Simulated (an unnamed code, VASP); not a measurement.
# Co2CuS4 (Carrollite): VASP beside the unnamed code

One calculation is typed for both programs; each brings its own data sets. How far apart do they land? The cell is taken from a series of runs on this material, whose earlier steps may have relaxed, scaled, displaced or heated it; both programs get it as it stands.

Method: plane waves, with VASP 6.6.1 beside it; PBE, DFT+U, in the unnamed code.

## Step 1: The structure

The structure is cubic, space group Fd-3m (No. 227). Conventional cell: a = 9.464 Å, b = 9.464 Å, c = 9.464 Å, α = 90.00°, β = 90.00°, γ = 90.00°. Nearest to Co lie 6 S at 2.30 Å. Cu has 4 S at 2.16 Å nearest. Nearest to S lie 1 Cu at 2.16 Å and 3 Co at 2.30 Å. Farther neighbours and most contacts between anions are not listed.

## Step 2: VASP: relaxation of cell and atoms, PBE, DFT+U

The relaxed volume is the usual yardstick between codes: in a stiff, nearly cubic crystal its relative difference is about their pressure difference at one cell divided by the bulk modulus.

Lines of VASP's logs that name or quote its potential files are left out.

INCAR

```
SYSTEM = Co2CuS4
PREC = Accurate
ENCUT = 600
EDIFF = 1E-07
NELM = 200
ISMEAR = -1
SIGMA = 0.1
LREAL = .FALSE.
ALGO = Normal
GGA = PE
NBANDS = 67
LDAU = .TRUE.
LDAUTYPE = 2
LDAUL = -1 2 -1
LDAUU = 0 7 0
LDAUJ = 0 0 0
LDAUPRINT = 1
LASPH = .TRUE.
LMAXMIX = 4
LORBIT = 11
LWAVE = .FALSE.
LCHARG = .FALSE.
ISIF = 3
IBRION = 2
NSW = 80
EDIFFG = -0.005
GGA_COMPAT = .FALSE.
NELMIN = 4
KPAR = 4
```

POSCAR

```
Co2CuS4
1.0
    0.0000000000      4.7320000000      4.7320000000
    4.7320000000      0.0000000000      4.7320000000
    4.7320000000      4.7320000000      0.0000000000
Co Cu S
4 2 8
Direct
    0.1250000000      0.1250000000      0.1250000000
    0.6250000000      0.1250000000      0.1250000000
    0.1250000000      0.1250000000      0.6250000000
    0.1250000000      0.6250000000      0.1250000000
    0.7500000000      0.7500000000      0.7500000000
    0.5000000000      0.5000000000      0.5000000000
    0.8820000000      0.8820000000      0.8820000000
    0.8960000000      0.3680000000      0.3680000000
    0.8820000000      0.8820000000      0.3540000000
    0.3680000000      0.8960000000      0.3680000000
    0.3540000000      0.8820000000      0.8820000000
    0.3680000000      0.3680000000      0.3680000000
    0.8820000000      0.3540000000      0.8820000000
    0.3680000000      0.3680000000      0.8960000000
```

KPOINTS

```
Automatic mesh
0
Gamma
6 6 6
0 0 0
```

The projector-augmented-wave data sets are Co, Cu and S (PBE family, release 64).

Run with:

```bash
mpirun -np 4 vasp_std
```

Numbers of over 12 decimals in the logs are rounded to 6 here.

Log:

```text
[banner, memory and clock lines left out]
running    4 mpi-ranks, on    1 nodes
 distrk:  each k-point on    1 cores,    4 groups
 distr:  one band on    1 cores,    1 groups

 POSCAR found type information on POSCAR CoCuS
 POSCAR found :  3 types and      14 ions
 LDA part: xc-table for (Slater+PW92), standard interpolation
 POSCAR, INCAR and KPOINTS ok, starting setup
 FFT: planning ... GRIDC
 FFT: planning ... GRID_SOFT
 FFT: planning ... GRID
 WAVECAR not read
 entering main loop
       N       E                     dE             d eps       ncg     rms          rms(c)
DAV:   1     0.110347616150E+04    0.11035E+04   -0.49442E+04  2144   0.205E+03
DAV:   2     0.125665904878E+03   -0.97781E+03   -0.94008E+03  2144   0.475E+02
DAV:   3    -0.582801298544E+02   -0.18395E+03   -0.16647E+03  2394   0.211E+02
DAV:   4    -0.788931920113E+02   -0.20613E+02   -0.20235E+02  2888   0.708E+01
DAV:   5    -0.797089126757E+02   -0.81572E+00   -0.81387E+00  3240   0.164E+01    0.351E+01
DAV:   6    -0.115143517220E+03   -0.35435E+02   -0.18326E+02  2842   0.160E+02    0.710E+01
DAV:   7    -0.697530485161E+02    0.45390E+02   -0.72880E+01  2658   0.151E+02    0.166E+01
DAV:   8    -0.695351988242E+02    0.21785E+00   -0.25384E+01  3328   0.614E+01    0.884E+00
DAV:   9    -0.695826287540E+02   -0.47430E-01   -0.45669E+00  3351   0.302E+01    0.302E+00
DAV:  10    -0.695332610940E+02    0.49368E-01   -0.40903E-01  3360   0.115E+01    0.174E+00
DAV:  11    -0.695301708400E+02    0.30903E-02   -0.47760E-02  3222   0.195E+00    0.136E+00
DAV:  12    -0.695234072445E+02    0.67636E-02   -0.26298E-02  3160   0.119E+00    0.438E-01
DAV:  13    -0.695240804218E+02   -0.67318E-03   -0.56610E-03  3398   0.943E-01    0.395E-01
DAV:  14    -0.695234060710E+02    0.67435E-03   -0.19874E-03  3168   0.495E-01    0.190E-01
DAV:  15    -0.695234115590E+02   -0.54880E-05   -0.39698E-04  3230   0.192E-01    0.119E-01
DAV:  16    -0.695234104403E+02    0.11187E-05   -0.13146E-04  3680   0.123E-01    0.808E-02
DAV:  17    -0.695233736301E+02    0.36810E-04   -0.83582E-05  3074   0.104E-01    0.206E-02
DAV:  18    -0.695233755824E+02   -0.19523E-05   -0.18125E-05  2864   0.234E-02    0.220E-02
DAV:  19    -0.695233746128E+02    0.96958E-06   -0.36012E-06  2672   0.918E-03    0.907E-03
DAV:  20    -0.695233748899E+02   -0.27713E-06   -0.12594E-06  2616   0.463E-03    0.552E-03
DAV:  21    -0.695233749202E+02   -0.30308E-07   -0.14053E-07  1432   0.258E-03
   1 F= -.69523375E+02 E0= -.69389899E+02  d E =-.695234E+02
[...]
2 F= -.70193839E+02 E0= -.70068913E+02  d E =-.670464E+00
[...]
3 F= -.70194682E+02 E0= -.70070059E+02  d E =-.671307E+00
[...]
4 F= -.70244604E+02 E0= -.70112815E+02  d E =-.499224E-01
[...]
5 F= -.70250774E+02 E0= -.70120860E+02  d E =-.560921E-01
 curvature:  -0.43 expect dE=-0.580E-03 dE for cont linesearch -0.963E-09
 trial: gam= 0.03998 g(F)=  0.106E-02 g(S)=  0.297E-03 ort =-0.196E-04 (trialstep = 0.956E+00)
 search vector abs. value=  0.163E-02
 bond charge predicted
       N       E                     dE             d eps       ncg     rms          rms(c)
DAV:   1    -0.702507408915E+02    0.33337E-04   -0.72856E-02  2528   0.108E+00    0.155E-01
DAV:   2    -0.702514603479E+02   -0.71946E-03   -0.81977E-03  3013   0.419E-01    0.787E-02
DAV:   3    -0.702514456462E+02    0.14702E-04   -0.24574E-04  3233   0.223E-01    0.590E-02
DAV:   4    -0.702514442265E+02    0.14198E-05   -0.94094E-05  3010   0.221E-01    0.406E-02
DAV:   5    -0.702514459680E+02   -0.17415E-05   -0.69453E-05  4064   0.166E-01    0.377E-02
DAV:   6    -0.702514369235E+02    0.90445E-05   -0.34534E-05  3112   0.686E-02    0.102E-02
DAV:   7    -0.702514378729E+02   -0.94940E-06   -0.55997E-06  3253   0.158E-02    0.746E-03
DAV:   8    -0.702514376406E+02    0.23228E-06   -0.74732E-07  2711   0.203E-02    0.449E-03
DAV:   9    -0.702514374942E+02    0.14641E-06   -0.98032E-07  2429   0.398E-03    0.143E-03
DAV:  10    -0.702514375088E+02   -0.14639E-07   -0.13524E-07  1346   0.193E-03
   6 F= -.70251438E+02 E0= -.70121723E+02  d E =-.663331E-03
 trial-energy change:   -0.000663  1 .order   -0.000656   -0.001300   -0.000012
 step:   0.9643(harm=  0.9646)  dis= 0.00174  next Energy=   -70.251438 (dE=-0.663E-03)
 reached required accuracy - stopping structural energy minimisation
```

Hardware: 4 MPI ranks of Intel Xeon Platinum 8488C (Sapphire Rapids), shared host.

Parts of OUTCAR (step 2):

```text
ion  position               nearest neighbor table
   1  0.125  0.125  0.125-   8 2.30   9 2.30  10 2.30  11 2.30  13 2.30  14 2.30
   2  0.625  0.125  0.125-   9 2.30  10 2.30  13 2.30  14 2.30   7 2.30  12 2.30
   3  0.125  0.125  0.625-   8 2.30  10 2.30  11 2.30  13 2.30  12 2.30   7 2.30
   4  0.125  0.625  0.125-   8 2.30   9 2.30  11 2.30  14 2.30  12 2.30   7 2.30
   5  0.750  0.750  0.750-   7 2.16   9 2.16  11 2.16  13 2.16
   6  0.500  0.500  0.500-  12 2.16  10 2.16   8 2.16  14 2.16
   7  0.882  0.882  0.882-   5 2.16   3 2.30   4 2.30   2 2.30
   8  0.896  0.368  0.368-   6 2.16   4 2.30   3 2.30   1 2.30
   9  0.882  0.882  0.354-   5 2.16   4 2.30   2 2.30   1 2.30
  10  0.368  0.896  0.368-   6 2.16   3 2.30   2 2.30   1 2.30
  11  0.354  0.882  0.882-   5 2.16   4 2.30   3 2.30   1 2.30
  12  0.368  0.368  0.368-   6 2.16   3 2.30   4 2.30   2 2.30
  13  0.882  0.354  0.882-   5 2.16   3 2.30   2 2.30   1 2.30
  14  0.368  0.368  0.896-   6 2.16   4 2.30   2 2.30   1 2.30

  LATTYP: Found a face centered cubic cell.
 ALAT       =     9.4640000000

 Subroutine GETGRP returns: Found 48 space group operations
 (whereof 24 operations were pure point group operations)

The static configuration has the point symmetry T_d .
 The point group associated with its full space group is O_h .

 Found     16 irreducible k-points:

   k-points           NKPTS =     16   k-points in BZ     NKDIM =     16   number of bands    NBANDS=     67

   dimension x,y,z NGX =    54 NGY =   54 NGZ =   54
   dimension x,y,z NGXF=   108 NGYF=  108 NGZF=  108

   ENCUT  =  600.0 eV  44.10 Ry    6.64 a.u.  13.37 13.37 13.37*2*pi/ulx,y,z

   NELECT =     106.0000    total number of electrons

 k-points in reciprocal lattice and weights: Automatic mesh
   0.00000000  0.00000000  0.00000000       0.005
   0.16666667  0.00000000  0.00000000       0.037
   0.33333333  0.00000000  0.00000000       0.037
   0.50000000  0.00000000  0.00000000       0.019
   0.16666667  0.16666667  0.00000000       0.028
   0.33333333  0.16666667  0.00000000       0.111
   0.50000000  0.16666667  0.00000000       0.111
  -0.33333333  0.16666667  0.00000000       0.111
  -0.16666667  0.16666667  0.00000000       0.056
[...]
-0.33333333  0.33333333  0.16666667       0.111
  -0.33333333  0.50000000  0.16666667       0.056

atom =   5  type =  2  l = 2

 onsite density matrix

spin component  1

  0.9414  0.0000 -0.0000 -0.0000 -0.0000
  0.0000  0.9414 -0.0000  0.0000 -0.0000
 -0.0000 -0.0000  0.9504 -0.0000  0.0000
 -0.0000  0.0000 -0.0000  0.9414  0.0000
 -0.0000 -0.0000  0.0000  0.0000  0.9504

spin component  2

 occupancies and eigenvectors

  o =  0.9414  v =  0.0000  0.7793 -0.0000 -0.6266 -0.0000  0.0000  0.0000  0.0000  0.0000  0.0000      0.0000  0.0000  0.0000  0.0000  0.0000  0.0000  0.0000  0.0000  0.0000  0.0000
  o =  0.9414  v =  0.0000  0.0000  0.0000  0.0000  0.0000  0.0000  0.7793 -0.0000 -0.6266 -0.0000      0.0000  0.0000  0.0000  0.0000  0.0000  0.0000  0.0000  0.0000  0.0000  0.0000
  o =  0.9414  v =  0.0000 -0.6266 -0.0000 -0.7793 -0.0000  0.0000  0.0000  0.0000  0.0000  0.0000      0.0000  0.0000  0.0000  0.0000  0.0000  0.0000  0.0000  0.0000  0.0000  0.0000
  o =  0.9414  v =  0.0000  0.0000  0.0000  0.0000  0.0000  1.0000  0.0000  0.0000  0.0000  0.0000      0.0000  0.0000  0.0000  0.0000  0.0000  0.0000  0.0000  0.0000  0.0000  0.0000
  o =  0.9414  v =  1.0000  0.0000  0.0000  0.0000  0.0000  0.0000  0.0000  0.0000  0.0000  0.0000      0.0000  0.0000  0.0000  0.0000  0.0000  0.0000  0.0000  0.0000  0.0000  0.0000
  o =  0.9414  v =  0.0000  0.0000  0.0000  0.0000  0.0000  0.0000 -0.6266 -0.0000 -0.7793 -0.0000      0.0000  0.0000  0.0000  0.0000  0.0000  0.0000  0.0000  0.0000  0.0000  0.0000
  o =  0.9504  v =  0.0000  0.0000 -0.1708  0.0000 -0.9853  0.0000  0.0000  0.0000  0.0000  0.0000      0.0000  0.0000  0.0000  0.0000  0.0000  0.0000  0.0000  0.0000  0.0000  0.0000
  o =  0.9504  v =  0.0000  0.0000  0.0000  0.0000  0.0000  0.0000  0.0000 -0.1708  0.0000 -0.9853      0.0000  0.0000  0.0000  0.0000  0.0000  0.0000  0.0000  0.0000  0.0000  0.0000
  o =  0.9504  v =  0.0000 -0.0000 -0.9853 -0.0000  0.1708  0.0000  0.0000  0.0000  0.0000  0.0000      0.0000  0.0000  0.0000  0.0000  0.0000  0.0000  0.0000  0.0000  0.0000  0.0000
  o =  0.9504  v =  0.0000  0.0000  0.0000  0.0000  0.0000  0.0000 -0.0000 -0.9853 -0.0000  0.1708      0.0000  0.0000  0.0000  0.0000  0.0000  0.0000  0.0000  0.0000  0.0000  0.0000

atom =   6  type =  2  l = 2

 onsite density matrix

spin component  1

  0.9414 -0.0000 -0.0000  0.0000 -0.0000
 -0.0000  0.9414 -0.0000  0.0000 -0.0000
 -0.0000 -0.0000  0.9504 -0.0000 -0.0000
  0.0000  0.0000 -0.0000  0.9414 -0.0000
 -0.0000 -0.0000 -0.0000 -0.0000  0.9504

spin component  2

 occupancies and eigenvectors

  o =  0.9414  v =  0.0000 -0.4255 -0.0000 -0.9049  0.0000  0.0000  0.0000  0.0000  0.0000  0.0000      0.0000  0.0000  0.0000  0.0000  0.0000  0.0000  0.0000  0.0000  0.0000  0.0000
  o =  0.9414  v =  0.0000  0.0000  0.0000  0.0000  0.0000  0.0000 -0.4255 -0.0000 -0.9049  0.0000      0.0000  0.0000  0.0000  0.0000  0.0000  0.0000  0.0000  0.0000  0.0000  0.0000
  o =  0.9414  v =  1.0000  0.0000  0.0000  0.0000  0.0000  0.0000  0.0000  0.0000  0.0000  0.0000      0.0000  0.0000  0.0000  0.0000  0.0000  0.0000  0.0000  0.0000  0.0000  0.0000
  o =  0.9414  v =  0.0000  0.0000  0.0000  0.0000  0.0000  1.0000  0.0000  0.0000  0.0000  0.0000      0.0000  0.0000  0.0000  0.0000  0.0000  0.0000  0.0000  0.0000  0.0000  0.0000
  o =  0.9414  v =  0.0000  0.0000  0.0000  0.0000  0.0000  0.0000 -0.9049  0.0000  0.4255  0.0000      0.0000  0.0000  0.0000  0.0000  0.0000  0.0000  0.0000  0.0000  0.0000  0.0000
  o =  0.9414  v =  0.0000 -0.9049  0.0000  0.4255  0.0000  0.0000  0.0000  0.0000  0.0000  0.0000      0.0000  0.0000  0.0000  0.0000  0.0000  0.0000  0.0000  0.0000  0.0000  0.0000
  o =  0.9504  v =  0.0000  0.0000  0.0000  0.0000  0.0000  0.0000  0.0000 -0.9949  0.0000 -0.1010      0.0000  0.0000  0.0000  0.0000  0.0000  0.0000  0.0000  0.0000  0.0000  0.0000
  o =  0.9504  v =  0.0000  0.0000 -0.9949  0.0000 -0.1010  0.0000  0.0000  0.0000  0.0000  0.0000      0.0000  0.0000  0.0000  0.0000  0.0000  0.0000  0.0000  0.0000  0.0000  0.0000
  o =  0.9504  v =  0.0000  0.0000 -0.1010  0.0000  0.9949  0.0000  0.0000  0.0000  0.0000  0.0000      0.0000  0.0000  0.0000  0.0000  0.0000  0.0000  0.0000  0.0000  0.0000  0.0000
  o =  0.9504  v =  0.0000  0.0000  0.0000  0.0000  0.0000  0.0000  0.0000 -0.1010  0.0000  0.9949      0.0000  0.0000  0.0000  0.0000  0.0000  0.0000  0.0000  0.0000  0.0000  0.0000

 average (electrostatic) potential at core
       1 -81.9192       2 -81.9192       3 -81.9192       4 -81.9192       5 -62.6807
       6 -62.6807       7 -85.3925       8 -85.3925       9 -85.3925      10 -85.3925
      11 -85.3925      12 -85.3925      13 -85.3925      14 -85.3925

 E-fermi :   6.5405

 k-point     1 :       0.0000    0.0000    0.0000
  band No.  band energies     occupation
    ...
     47       5.5468      1.99990
     48       5.5468      1.99990
     49       5.6757      1.99965
     50       5.6757      1.99965
     51       5.6757      1.99965
     52       6.7448      0.22957
     53       6.7448      0.22957
     54       6.7448      0.22957
     55       8.7149      0.00000
     56       8.7149      0.00000
    ...

 k-point     2 :       0.1667    0.0000    0.0000
  band No.  band energies     occupation
    ...
     48       5.5966      1.99984
     49       5.6774      1.99964
     50       5.6774      1.99964
     51       5.7284      1.99941
     52       6.4756      1.31365
     53       6.7310      0.25919
     54       6.7310      0.25919
     55       8.4114      0.00000
     56       8.4687      0.00000
     57       8.4687      0.00000
    ...

 k-point     3 :       0.3333    0.0000    0.0000
  band No.  band energies     occupation
    ...
     50       5.8094      1.99867
     51       5.8362      1.99826
     52       6.1701      1.95193
     53       6.5748      0.83020
     54       6.5748      0.83018
     55       7.9157      0.00000
     56       8.0469      0.00000
     57       8.0469      0.00000
     58       8.2786      0.00000
     59       8.2786      0.00000
    ...

 k-point     4 :       0.5000    0.0000    0.0000
  band No.  band energies     occupation
    ...
     50       6.0971      1.97654
     51       6.1345      1.96609
     52       6.1345      1.96609
     53       6.2094      1.92962
     54       6.2094      1.92961
     55       7.7081      0.00002
     56       7.9444      0.00000
     57       7.9444      0.00000
     58       8.0723      0.00000
     59       8.0724      0.00000
    ...

 k-point     5 :       0.1667    0.1667    0.0000
  band No.  band energies     occupation
    ...
     48       5.5724      1.99988
     49       5.6534      1.99972
     50       5.7541      1.99923
     51       5.7541      1.99923
     52       6.3186      1.80384
     53       6.7398      0.23987
     54       6.7398      0.23986
     55       8.2218      0.00000
     56       8.3486      0.00000
     57       8.3486      0.00000
    ...

 k-point     6 :       0.3333    0.1667    0.0000
  band No.  band energies     occupation
    ...
     49       5.7481      1.99928
     50       5.8593      1.99780
     51       5.8626      1.99773
     52       6.0142      1.98969
     53       6.6317      0.57338
     54       6.6872      0.37469
     55       7.7943      0.00001
     56       7.9531      0.00000
     57       7.9884      0.00000
     58       8.3191      0.00000
    ...

  Total        0.0173255      0.0173255      0.0173255     -0.0000000     -0.0000000      0.0000000
  in kB        0.1297701      0.1297701      0.1297701     -0.0000000     -0.0000000      0.0000000
  external PRESSURE =       0.1297701 kB  Pullay stress =       0.0000000 kB

  energy-cutoff  :      600.00
  volume of cell :      213.91
      direct lattice vectors                 reciprocal lattice vectors
    -0.000000000  4.746763393  4.746763393    -0.105334932  0.105334932  0.105334932
     4.746763393  0.000000000  4.746763393     0.105334932 -0.105334932  0.105334932
     4.746763393  4.746763393 -0.000000000     0.105334932  0.105334932 -0.105334932

 POSITION                                       TOTAL-FORCE (eV/Angst)
 -----------------------------------------------------------------------------------
      1.18669      1.18669      1.18669        -0.000000     -0.000000     -0.000000
      1.18669      3.56007      3.56007        -0.000000     -0.000000     -0.000000
      3.56007      3.56007      1.18669        -0.000000     -0.000000     -0.000000
      3.56007      1.18669      3.56007        -0.000000     -0.000000     -0.000000
      7.12015      7.12015      7.12015        -0.000000     -0.000000     -0.000000
      4.74676      4.74676      4.74676        -0.000000     -0.000000     -0.000000
      8.43376      8.43376      8.43376         0.000388      0.000388      0.000388
      3.43315      6.06038      6.06038        -0.000388      0.000388      0.000388
      5.80653      5.80653      8.43376        -0.000388     -0.000388      0.000388
      6.06038      3.43315      6.06038         0.000388     -0.000388      0.000388
      8.43376      5.80653      5.80653         0.000388     -0.000388     -0.000388
      3.43315      3.43315      3.43315        -0.000388     -0.000388     -0.000388
      5.80653      8.43376      5.80653        -0.000388      0.000388     -0.000388
      6.06038      6.06038      3.43315         0.000388      0.000388     -0.000388
 -----------------------------------------------------------------------------------
    total drift:                                0.000000      0.000000      0.000000

  FREE ENERGIE OF THE ION-ELECTRON SYSTEM (eV)
  ---------------------------------------------------
  free  energy   TOTEN  =       -70.2514375088 eV

  energy  without entropy=      -69.9920089147  energy(sigma->0) =      -70.12172321

 reached required accuracy - stopping structural energy minimisation

 total charge
# of ion       s       p       d       tot
------------------------------------------
    1        0.445   0.606   7.385   8.436
    2        0.445   0.606   7.385   8.436
    3        0.445   0.606   7.385   8.436
    4        0.445   0.606   7.385   8.436
    5        0.380   0.373   9.425  10.179
    6        0.380   0.373   9.425  10.179
    7        1.342   2.328   0.000   3.670
    8        1.342   2.328   0.000   3.670
    9        1.342   2.328   0.000   3.670
   10        1.342   2.328   0.000   3.670
   11        1.342   2.328   0.000   3.670
   12        1.342   2.328   0.000   3.670
   13        1.342   2.328   0.000   3.670
   14        1.342   2.328   0.000   3.670
--------------------------------------------------
tot         13.273  21.794  48.391  83.459
```

This run has no spin polarisation, so a moment on Co and Cu, if there is one, isn't seen. The run keeps the 48 symmetry operations of its start, so it cannot find a distortion of lower symmetry.

(Part 1 of 2 ends here.)

[Lines on the potential files, build, host, timing and source positions are cut from VASP's logs without a mark.]

[Logs are printed without paths, hosts, clocks, repeated set-up lines and the standing remarks that a program may print on its own settings, such as how far it seeks lower states.]

[Hosts, paths, dates, database ids (printed as entryN), source tags and the programs' standing remarks are cut or masked in the printed files.]

[VASP runs that did not converge can be left out without a line of their own.]
